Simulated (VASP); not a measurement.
SnO (litharge): the band gap from VASP (plane waves, PAW) at several levels of theory. Gaps are without spin-orbit coupling. Each level names its cell: its own relaxed one, PBE's, or the starting one. A gap is the smallest over the k-mesh and a band path; hybrids may have named points in place of the path, and GW has the mesh alone. Without a dispersion term in the relaxation, distances and binding between the weakly bound layers, chains or molecules are unreliable, and so is what depends on them.  mBJ is a potential without an energy functional, so only the levels count.

```json
[
 {"level": "LDA (own cell)", "band gap (eV)": "0 (metallic)", "error against measurement (eV)": "-0.70"},
 {"level": "PBE (own cell)", "band gap (eV)": "0.43", "error against measurement (eV)": "-0.27"},
 {"level": "PBEsol (own cell)", "band gap (eV)": "0 (metallic)", "error against measurement (eV)": "-0.70"},
 {"level": "RPBE (own cell) [volume +19 % from the start]", "band gap (eV)": "1.10", "error against measurement (eV)": "+0.40"},
 {"level": "AM05 (own cell)", "band gap (eV)": "0.06", "error against measurement (eV)": "-0.64"},
 {"level": "PBE-D3(BJ) (own cell)", "band gap (eV)": "0 (metallic)", "error against measurement (eV)": "-0.70"},
 {"level": "PBE-D4 (own cell)", "band gap (eV)": "0 (metallic)", "error against measurement (eV)": "-0.70"},
 {"level": "optB88-vdW (own cell)", "band gap (eV)": "0.36", "error against measurement (eV)": "-0.34"},
 {"level": "rev-vdW-DF2 (own cell)", "band gap (eV)": "0.22", "error against measurement (eV)": "-0.48"},
 {"level": "revTPSS (own cell)", "band gap (eV)": "0 (metallic)", "error against measurement (eV)": "-0.70"},
 {"level": "SCAN (own cell)", "band gap (eV)": "0.11", "error against measurement (eV)": "-0.59"},
 {"level": "r2SCAN (own cell)", "band gap (eV)": "0.30", "error against measurement (eV)": "-0.40"},
 {"level": "r2SCAN+rVV10 (own cell)", "band gap (eV)": "0 (metallic)", "error against measurement (eV)": "-0.70"},
 {"level": "mBJ (TB09) (PBE cell)", "band gap (eV)": "0.75", "error against measurement (eV)": "+0.05"}
]
```

Measured: 0.70 eV (as given by David Waroquiers et al., Physical Review B (2013), arXiv:1302.6756).

The cell of the LDA (own cell) run:

```cif
data_O2Sn2
_chemical_formula_sum 'Sn2 O2'
_space_group_name_H-M_alt 'P 1'
_space_group_IT_number 1
_cell_length_a 3.76613
_cell_length_b 3.76613
_cell_length_c 4.63456
_cell_angle_alpha 90.000
_cell_angle_beta 90.000
_cell_angle_gamma 90.000
loop_
_space_group_symop_operation_xyz
  'x, y, z'
loop_
_atom_site_label
_atom_site_type_symbol
_atom_site_fract_x
_atom_site_fract_y
_atom_site_fract_z
_atom_site_occupancy
Sn1 Sn 0.50000 0.00000 0.75182 1
Sn2 Sn 0.00000 0.50000 0.24818 1
O1 O 0.50000 0.50000 0.00000 1
O2 O 0.00000 0.00000 0.00000 1
```

Only levels that ran to the end are used. Left out are those held back, those with too coarse a band path, GW runs whose mesh misses a band edge, hybrids' fits of cells that aren't cubic and levels without matching references; a question may draw on a part of the rest.

The compound is SnO in the litharge structure.
